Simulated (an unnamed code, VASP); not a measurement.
# BeS: VASP beside the unnamed code

One calculation is typed for both programs; each brings its own data sets. How far apart do they land? The cell is taken from a series of runs on this material, whose earlier steps may have relaxed, scaled, displaced or heated it; both programs get it as it stands.

Method: plane waves, with VASP 6.6.1 beside it; PBE, in the unnamed code.

### 1. Set-up

It takes space group F-43m (No. 216, cubic). Conventional cell: a = 4.924 Å, b = 4.924 Å, c = 4.924 Å, α = 90.00°, β = 90.00°, γ = 90.00°. Nearest to Be lie 4 S at 2.13 Å. Nearest to S lie 4 Be at 2.13 Å. Farther neighbours and most contacts between anions are not listed.

### 2. VASP: zone-centre phonons, PBE

Second derivatives magnify differences that forces hide, and they need a tight electronic threshold.

Lines of VASP's logs that name or quote its potential files are left out.

Input file INCAR:

```
SYSTEM = BeS
PREC = Accurate
ENCUT = 600
EDIFF = 1E-08
NELM = 120
ISMEAR = 0
SIGMA = 0.01
LREAL = .FALSE.
ALGO = Normal
GGA = PE
NBANDS = 10
LORBIT = 11
LWAVE = .FALSE.
LCHARG = .FALSE.
ISIF = 2
IBRION = 8
LEPSILON = .TRUE.
LASPH = .TRUE.
GGA_COMPAT = .FALSE.
EFERMI = MIDGAP
KPAR = 2
```

Input file POSCAR:

```
BeS
1.0
    0.0000000000      2.4621465662      2.4621465662
    2.4621465662      0.0000000000      2.4621465662
    2.4621465662      2.4621465662      0.0000000000
Be S
1 1
Direct
    0.0000000000      0.0000000000      0.0000000000
    0.2500000000      0.2500000000      0.2500000000
```

Input file KPOINTS:

```
Automatic mesh
0
Gamma
8 8 8
0 0 0
```

PAW data sets: Be and S (PBE family, release 64).

Launch:

```sh
$ mpirun -np 2 vasp_std
```

Numbers of over 12 decimals in the logs are rounded to 6 here.

What it wrote:

```text
[banner, memory and clock lines left out]
running    2 mpi-ranks, on    1 nodes
 distrk:  each k-point on    1 cores,    2 groups
 distr:  one band on    1 cores,    1 groups

 POSCAR found type information on POSCAR BeS
 POSCAR found :  2 types and       2 ions
 LDA part: xc-table for (Slater+PW92), standard interpolation
 POSCAR, INCAR and KPOINTS ok, starting setup
 FFT: planning ... GRIDC
 FFT: planning ... GRID_SOFT
 FFT: planning ... GRID
 WAVECAR not read
 entering main loop
       N       E                     dE             d eps       ncg     rms          rms(c)
DAV:   1     0.229123725309E+02    0.22912E+02   -0.39797E+03   580   0.754E+02
DAV:   2    -0.901724464492E+01   -0.31930E+02   -0.30852E+02   832   0.126E+02
DAV:   3    -0.101535273740E+02   -0.11363E+01   -0.11349E+01   742   0.252E+01
DAV:   4    -0.101595362444E+02   -0.60089E-02   -0.60077E-02   778   0.212E+00
DAV:   5    -0.101595811587E+02   -0.44914E-04   -0.44914E-04   720   0.163E-01    0.531E+00
DAV:   6    -0.100382096847E+02    0.12137E+00   -0.13198E-01   660   0.179E+00    0.364E+00
DAV:   7    -0.100051319961E+02    0.33078E-01   -0.10541E-01   692   0.181E+00    0.104E+00
DAV:   8    -0.100064653724E+02   -0.13334E-02   -0.68849E-03   778   0.439E-01    0.125E-01
DAV:   9    -0.100065632419E+02   -0.97870E-04   -0.49733E-04   750   0.151E-01    0.266E-02
DAV:  10    -0.100066220140E+02   -0.58772E-04   -0.90828E-05   686   0.600E-02    0.126E-02
DAV:  11    -0.100066265649E+02   -0.45510E-05   -0.16450E-05   716   0.224E-02    0.913E-03
DAV:  12    -0.100066268886E+02   -0.32366E-06   -0.46207E-07   680   0.482E-03    0.202E-03
DAV:  13    -0.100066270363E+02   -0.14775E-06   -0.11398E-07   696   0.203E-03    0.264E-03
DAV:  14    -0.100066269737E+02    0.62603E-07   -0.17570E-08   604   0.627E-04    0.158E-04
DAV:  15    -0.100066269742E+02   -0.49454E-09   -0.99227E-10   364   0.225E-04
   1 F= -.10006627E+02 E0= -.10006627E+02  d E =0.000000E+00
 Linear response reoptimize wavefunctions to high precision
DAV:   1    -0.100066269751E+02   -0.87965E-09   -0.77508E-11   478   0.742E-05
DAV:   2    -0.100066269751E+02    0.25523E-10   -0.82064E-12   360   0.213E-05
 Linear response G [H, r] |phi>, progress :
  Direction:   1
       N       E                     dE             d eps       ncg     rms
RMM:   1    -0.380572057080E+02   -0.38057E+02   -0.33267E+01  1419   0.461E+01
RMM:   2    -0.315199344065E+02    0.65373E+01   -0.23181E+00   969   0.109E+01
RMM:   3    -0.315399111654E+02   -0.19977E-01   -0.23132E-02  1007   0.163E+00
RMM:   4    -0.315410072707E+02   -0.10961E-02    0.11691E-02  1020   0.253E-01
RMM:   5    -0.315421950797E+02   -0.11878E-02    0.92015E-04  1030   0.401E-02
RMM:   6    -0.315422620128E+02   -0.66933E-04    0.28617E-04  1051   0.732E-03
RMM:   7    -0.315422877718E+02   -0.25759E-04    0.29401E-05  1052   0.140E-03
RMM:   8    -0.315422900947E+02   -0.23229E-05    0.51328E-06   999   0.382E-04
RMM:   9    -0.315422904949E+02   -0.40017E-06    0.12527E-07   845   0.194E-04
RMM:  10    -0.315422904961E+02   -0.12127E-08    0.30763E-07   818   0.168E-04
RMM:  11    -0.315422904985E+02   -0.24608E-08    0.20910E-06   712   0.164E-04
RMM:  12    -0.315422904935E+02    0.50821E-08    0.95860E-06   614   0.165E-04
RMM:  13    -0.315422904929E+02    0.51729E-09    0.40673E-06   541   0.165E-04
 Linear response G [H, r] |phi>, progress :
  Direction:   2
       N       E                     dE             d eps       ncg     rms
RMM:   1    -0.356503322395E+02   -0.35650E+02   -0.23771E+01  1415   0.452E+01
RMM:   2    -0.325731761956E+02    0.30772E+01   -0.18157E+00   968   0.101E+01
RMM:   3    -0.325947392793E+02   -0.21563E-01   -0.16677E-02  1007   0.153E+00
RMM:   4    -0.325958710895E+02   -0.11318E-02    0.11771E-02  1014   0.242E-01
RMM:   5    -0.325970555252E+02   -0.11844E-02    0.91502E-04  1033   0.396E-02
RMM:   6    -0.325971220105E+02   -0.66485E-04    0.28448E-04  1048   0.735E-03
RMM:   7    -0.325971477845E+02   -0.25774E-04    0.27699E-05  1052   0.150E-03
RMM:   8    -0.325971499157E+02   -0.21312E-05    0.61022E-06  1008   0.479E-04
RMM:   9    -0.325971505265E+02   -0.61074E-06   -0.35729E-07   851   0.292E-04
RMM:  10    -0.325971505284E+02   -0.19080E-08   -0.66633E-07   829   0.267E-04
RMM:  11    -0.325971505299E+02   -0.15559E-08    0.68258E-07   739   0.263E-04
RMM:  12    -0.325971505374E+02   -0.75106E-08   -0.46171E-05   630   0.264E-04
RMM:  13    -0.325971505269E+02    0.10519E-07   -0.44179E-05   551   0.266E-04
 Linear response G [H, r] |phi>, progress :
  Direction:   3
       N       E                     dE             d eps       ncg     rms
RMM:   1    -0.253198448218E+02   -0.25320E+02    0.76397E+01  1373   0.447E+01
RMM:   2    -0.225266712899E+02    0.27932E+01   -0.22627E+00   952   0.100E+01
RMM:   3    -0.225355284516E+02   -0.88572E-02   -0.50707E-02   968   0.164E+00
RMM:   4    -0.225357002608E+02   -0.17181E-03   -0.95992E-04  1000   0.253E-01
[...]
Linear response to external field (no local field effect), progress :
  Direction:   1
       N       E                     dE             d eps       ncg     rms          rms(c)
RMM:   1    -0.448081204340E+00   -0.44808E+00   -0.16619E+00  1331   0.296E+00
RMM:   2    -0.456091457764E+00   -0.80103E-02   -0.59594E-03   965   0.545E-01
[...]
RMM:  10    -0.387238658600E+00    0.18494E-05   -0.51615E-08  3444   0.307E-04    0.708E-05
RMM:  11    -0.387237400150E+00    0.12584E-05   -0.22328E-08  3282   0.102E-04    0.120E-05
RMM:  12    -0.387237451043E+00   -0.50893E-07   -0.87072E-09  1800   0.340E-05    0.131E-05
RMM:  13    -0.387237396896E+00    0.54147E-07   -0.45053E-08  1273   0.355E-05    0.310E-06
 change of polarisation eV/A/(eV/A) component  1 :     0.699     0.160     0.096
 dielectric tensor                  component  1 :     5.237     0.972     0.582
 Linear response to external field, progress :
  Direction:   2
       N       E                     dE             d eps       ncg     rms          rms(c)
RMM:   1    -0.381166662878E+00   -0.38117E+00   -0.13778E+00  4379   0.276E+00
RMM:   2    -0.387557434736E+00   -0.63908E-02   -0.52194E-03  3149   0.506E-01    0.139E+00
RMM:   3    -0.360440067430E+00    0.27117E-01   -0.25342E-02  3089   0.793E-01    0.753E-01
RMM:   4    -0.373757489329E+00   -0.13317E-01   -0.13817E-02  3189   0.620E-01    0.233E-01
RMM:   5    -0.386635522772E+00   -0.12878E-01   -0.48126E-04  3154   0.170E-01    0.586E-02
RMM:   6    -0.386512667350E+00    0.12286E-03   -0.54573E-06  3355   0.176E-02    0.391E-02
RMM:   7    -0.387165907922E+00   -0.65324E-03   -0.12787E-05  3174   0.221E-02    0.162E-03
RMM:   8    -0.387218592910E+00   -0.52685E-04   -0.36114E-07  3382   0.336E-03    0.635E-04
RMM:   9    -0.387240282591E+00   -0.21690E-04   -0.15139E-07  3314   0.132E-03    0.787E-04
RMM:  10    -0.387238495888E+00    0.17867E-05   -0.34923E-08  3438   0.312E-04    0.732E-05
RMM:  11    -0.387237214884E+00    0.12810E-05   -0.52106E-09  3290   0.104E-04    0.121E-05
RMM:  12    -0.387237263041E+00   -0.48157E-07    0.19435E-09  1823   0.350E-05    0.130E-05
RMM:  13    -0.387237199601E+00    0.63440E-07    0.10436E-08  1257   0.365E-05    0.327E-06
 change of polarisation eV/A/(eV/A) component  2 :     0.150     0.699     0.078
 dielectric tensor                  component  2 :     0.911     5.237     0.474
 Linear response to external field, progress :
  Direction:   3
       N       E                     dE             d eps       ncg     rms          rms(c)
RMM:   1    -0.381148148483E+00   -0.38115E+00   -0.13776E+00  4376   0.276E+00
RMM:   2    -0.387557412790E+00   -0.64093E-02   -0.52188E-03  3149   0.506E-01    0.139E+00
RMM:   3    -0.360441060769E+00    0.27116E-01   -0.25354E-02  3091   0.793E-01    0.753E-01
RMM:   4    -0.373758060231E+00   -0.13317E-01   -0.13823E-02  3191   0.620E-01    0.233E-01
RMM:   5    -0.386634064178E+00   -0.12876E-01   -0.48186E-04  3154   0.170E-01    0.586E-02
RMM:   6    -0.386511124129E+00    0.12294E-03   -0.55148E-06  3356   0.177E-02    0.388E-02
RMM:   7    -0.387166445564E+00   -0.65532E-03   -0.12616E-05  3170   0.220E-02    0.160E-03
RMM:   8    -0.387218884726E+00   -0.52439E-04   -0.38027E-07  3379   0.334E-03    0.626E-04
RMM:   9    -0.387240319566E+00   -0.21435E-04   -0.16907E-07  3311   0.131E-03    0.777E-04
RMM:  10    -0.387238471668E+00    0.18479E-05   -0.51638E-08  3439   0.307E-04    0.709E-05
RMM:  11    -0.387237214792E+00    0.12569E-05   -0.19533E-08  3266   0.102E-04    0.120E-05
RMM:  12    -0.387237264101E+00   -0.49309E-07   -0.14455E-08  1843   0.341E-05    0.132E-05
RMM:  13    -0.387237205766E+00    0.58335E-07    0.12187E-09  1268   0.356E-05    0.316E-06
 change of polarisation eV/A/(eV/A) component  3 :     0.117     0.139     0.699
 dielectric tensor                  component  3 :     0.711     0.843     5.237
 Linear response DOF=           2
 Linear response progress:
  Degree of freedom:   1/  2
       N       E                     dE             d eps       ncg     rms          rms(c)
RMM:   1    -0.915967582692E-02   -0.91597E-02   -0.86210E-03  4562   0.634E-01
RMM:   2    -0.791176055192E-02    0.12479E-02   -0.62261E-04  3088   0.159E-01    0.795E-02
RMM:   3    -0.785966437584E-02    0.52096E-04   -0.68704E-05  3159   0.429E-02    0.449E-02
RMM:   4    -0.791510804044E-02   -0.55444E-04   -0.92479E-05  3047   0.459E-02    0.669E-03
RMM:   5    -0.791252102292E-02    0.25870E-05   -0.32079E-05  3241   0.103E-02    0.144E-03
RMM:   6    -0.790827150865E-02    0.42495E-05    0.90535E-07  3251   0.244E-03    0.620E-04
RMM:   7    -0.790547122037E-02    0.28003E-05    0.11297E-07  3213   0.104E-03    0.122E-04
RMM:   8    -0.790543701175E-02    0.34209E-07   -0.35191E-07  3348   0.168E-04    0.233E-05
RMM:   9    -0.790536877686E-02    0.68235E-07    0.17769E-07  3338   0.360E-05    0.877E-06
RMM:  10    -0.790537844702E-02   -0.96702E-08    0.78438E-08  3401   0.146E-05    0.277E-06
 first order change of Fermi-energy  -0.10734E+01
 force on displaced ion       1 direction 1 :  -7.360  -0.000  -0.000
 Born effective charge ion    1 direction 1 :   1.661   0.000   0.000
 Linear response progress:
  Degree of freedom:   2/  2
       N       E                     dE             d eps       ncg     rms          rms(c)
RMM:   1    -0.102056720136E+00   -0.10206E+00    0.28251E-02  4159   0.217E+00
RMM:   2    -0.101627438810E+00    0.42928E-03   -0.82222E-04  3041   0.273E-01    0.132E-01
RMM:   3    -0.102210107354E+00   -0.58267E-03   -0.42971E-05  3129   0.581E-02    0.717E-02
RMM:   4    -0.102985720019E+00   -0.77561E-03   -0.58315E-05  3062   0.457E-02    0.160E-02
RMM:   5    -0.103006013773E+00   -0.20294E-04   -0.63378E-06  3234   0.151E-02    0.839E-03
RMM:   6    -0.103004473440E+00    0.15403E-05    0.41506E-07  3324   0.188E-03    0.715E-03
RMM:   7    -0.103008839767E+00   -0.43663E-05    0.18197E-07  3110   0.177E-03    0.892E-04
RMM:   8    -0.103005674448E+00    0.31653E-05    0.43589E-07  3348   0.418E-04    0.172E-04
RMM:   9    -0.103004908467E+00    0.76598E-06    0.63744E-07  3326   0.177E-04    0.890E-06
RMM:  10    -0.103004866700E+00    0.41767E-07    0.61179E-07  3467   0.396E-05    0.241E-05
RMM:  11    -0.103004926541E+00   -0.59841E-07    0.49474E-07  3431   0.214E-05    0.509E-06
RMM:  12    -0.103004924674E+00    0.18670E-08    0.49458E-07  3311   0.162E-05    0.275E-06
RMM:  13    -0.103004933202E+00   -0.85281E-08    0.40810E-07  2940   0.156E-05    0.164E-07
RMM:  14    -0.103004932723E+00    0.47936E-09    0.40999E-07  2111   0.151E-05    0.560E-08
 first order change of Fermi-energy   0.10737E+01
 force on displaced ion       2 direction 1 :  -7.354   0.000   0.000
 Born effective charge ion    2 direction 1 :  -1.668   0.000   0.000
 Born effective charges drift removed
 Linear response finished
```

Parts of OUTCAR (step 2):

```text
ion  position               nearest neighbor table
   1  0.000  0.000  0.000-   2 2.13   2 2.13   2 2.13   2 2.13
   2  0.250  0.250  0.250-   1 2.13   1 2.13   1 2.13   1 2.13

  LATTYP: Found a face centered cubic cell.
 ALAT       =     4.9242931324

 Subroutine GETGRP returns: Found 24 space group operations
 (whereof 24 operations were pure point group operations)

The static configuration has the point symmetry T_d .

 Found     29 irreducible k-points:

   k-points           NKPTS =     29   k-points in BZ     NKDIM =     29   number of bands    NBANDS=     10

   dimension x,y,z NGX =    28 NGY =   28 NGZ =   28
   dimension x,y,z NGXF=    56 NGYF=   56 NGZF=   56

   ENCUT  =  600.0 eV  44.10 Ry    6.64 a.u.   6.95  6.95  6.95*2*pi/ulx,y,z

   NELECT =       8.0000    total number of electrons

 k-points in reciprocal lattice and weights: Automatic mesh
   0.00000000  0.00000000  0.00000000       0.002
   0.12500000  0.00000000  0.00000000       0.016
   0.25000000  0.00000000  0.00000000       0.016
   0.37500000  0.00000000  0.00000000       0.016
   0.50000000  0.00000000  0.00000000       0.008
   0.12500000  0.12500000  0.00000000       0.012
   0.25000000  0.12500000  0.00000000       0.047
   0.37500000  0.12500000  0.00000000       0.047
   0.50000000  0.12500000  0.00000000       0.047
[...]
-0.37500000  0.50000000  0.12500000       0.023
  -0.25000000  0.50000000  0.25000000       0.012

 average (electrostatic) potential at core
       1 -34.9598       2 -86.5753

  Total       -0.4750731     -0.4750731     -0.4750731      0.0000000      0.0000000      0.0000000
  in kB      -25.4976003    -25.4976003    -25.4976003      0.0000000      0.0000000      0.0000000
  external PRESSURE =     -25.4976003 kB  Pullay stress =       0.0000000 kB

  energy-cutoff  :      600.00
  volume of cell :       29.85
      direct lattice vectors                 reciprocal lattice vectors
     0.000000000  2.462146566  2.462146566    -0.203074832  0.203074832  0.203074832
     2.462146566  0.000000000  2.462146566     0.203074832 -0.203074832  0.203074832
     2.462146566  2.462146566  0.000000000     0.203074832  0.203074832 -0.203074832

 POSITION                                       TOTAL-FORCE (eV/Angst)
 -----------------------------------------------------------------------------------
      0.00000      0.00000      0.00000        -0.000000     -0.000000     -0.000000
      1.23107      1.23107      1.23107         0.000000      0.000000      0.000000
 -----------------------------------------------------------------------------------
    total drift:                               -0.000000     -0.000000     -0.000000

 MACROSCOPIC STATIC DIELECTRIC TENSOR (including local field effects in DFT)
 ------------------------------------------------------
           5.237463    -0.000000     0.000000
           0.000000     5.237463     0.000000
          -0.000000     0.000000     5.237463
 ------------------------------------------------------

 PIEZOELECTRIC TENSOR (including local field effects)  for field in x, y, z        (C/m^2)
          XX          YY          ZZ          XY          YZ          ZX
  --------------------------------------------------------------------------------
  x     0.00000    -0.00000    -0.00000     0.00000    -0.64966    -0.00000
  y    -0.00000     0.00000    -0.00000    -0.00000     0.00000    -0.64966
  z    -0.00000    -0.00000     0.00000    -0.64966    -0.00000     0.00000

 BORN EFFECTIVE CHARGES (including local field effects) (in |e|, cummulative output)
 ---------------------------------------------------------------------------------
 ion    1
    1     1.66410     0.00000    -0.00000
    2     0.00000     1.66410    -0.00000
    3    -0.00000    -0.00000     1.66410
 ion    2
    1    -1.66410    -0.00000     0.00000
    2    -0.00000    -1.66410     0.00000
    3     0.00000     0.00000    -1.66410

 Eigenvectors and eigenvalues of the dynamical matrix
 ----------------------------------------------------

   1 f  =   15.988068 THz   100.455996 2PiTHz  533.304556 cm-1    66.121308 meV
             X         Y         Z           dx          dy          dz
      0.000000  0.000000  0.000000    -0.000000   -0.000000    0.883590
      1.231073  1.231073  1.231073    -0.000000   -0.000000   -0.468261

   2 f  =   15.988068 THz   100.455996 2PiTHz  533.304556 cm-1    66.121308 meV
             X         Y         Z           dx          dy          dz
      0.000000  0.000000  0.000000     0.000000   -0.883590   -0.000000
      1.231073  1.231073  1.231073    -0.000000    0.468261    0.000000

   3 f  =   15.988068 THz   100.455996 2PiTHz  533.304556 cm-1    66.121308 meV
             X         Y         Z           dx          dy          dz
      0.000000  0.000000  0.000000     0.883590    0.000000    0.000000
      1.231073  1.231073  1.231073    -0.468261    0.000000    0.000000

   4 f/i=    0.002671 THz     0.016785 2PiTHz    0.089107 cm-1     0.011048 meV
             X         Y         Z           dx          dy          dz
      0.000000  0.000000  0.000000    -0.336704    0.240101   -0.219660
      1.231073  1.231073  1.231073    -0.635347    0.453061   -0.414490

   5 f/i=    0.002671 THz     0.016785 2PiTHz    0.089107 cm-1     0.011048 meV
             X         Y         Z           dx          dy          dz
      0.000000  0.000000  0.000000     0.247763   -0.015780   -0.397030
      1.231073  1.231073  1.231073     0.467520   -0.029777   -0.749180

   6 f/i=    0.002671 THz     0.016785 2PiTHz    0.089107 cm-1     0.011048 meV
             X         Y         Z           dx          dy          dz
      0.000000  0.000000  0.000000    -0.210979   -0.401710   -0.115694
      1.231073  1.231073  1.231073    -0.398110   -0.758011   -0.218309

 MACROSCOPIC STATIC DIELECTRIC TENSOR IONIC CONTRIBUTION
 ------------------------------------------------------
           2.281748     0.000000    -0.000000
           0.000000     2.281748     0.000000
          -0.000000     0.000000     2.281748
 ------------------------------------------------------

 ELASTIC MODULI CONTR FROM IONIC RELAXATION (kBar)
 Direction    XX          YY          ZZ          XY          YZ          ZX
 --------------------------------------------------------------------------------
 XX          -0.0000     -0.0000     -0.0000     -0.0000      0.0000     -0.0000
 YY          -0.0000     -0.0000     -0.0000     -0.0000     -0.0000     -0.0000
 ZZ          -0.0000     -0.0000     -0.0000      0.0000     -0.0000     -0.0000
 XY          -0.0000     -0.0000      0.0000    -66.0779      0.0000     -0.0000
 YZ           0.0000     -0.0000     -0.0000      0.0000    -66.0779     -0.0000
 ZX          -0.0000     -0.0000     -0.0000     -0.0000     -0.0000    -66.0779
 --------------------------------------------------------------------------------

 PIEZOELECTRIC TENSOR IONIC CONTR  for field in x, y, z        (C/m^2)
          XX          YY          ZZ          XY          YZ          ZX
  --------------------------------------------------------------------------------
  x    -0.00000     0.00000     0.00000    -0.00000     0.36537     0.00000
  y     0.00000     0.00000     0.00000     0.00000     0.00000     0.36537
  z     0.00000     0.00000    -0.00000     0.36537    -0.00000     0.00000
```

[end of part 1 of 2]

[Lines on the potential files, build, host, timing and source positions are cut from VASP's logs without a mark.]

[Logs are printed without paths, hosts, clocks, repeated set-up lines and the standing remarks that a program may print on its own settings, such as how far it seeks lower states.]

[Hosts, paths, dates, database ids (printed as entryN), source tags and the programs' standing remarks are cut or masked in the printed files.]

[VASP runs that did not converge can be left out without a line of their own.]
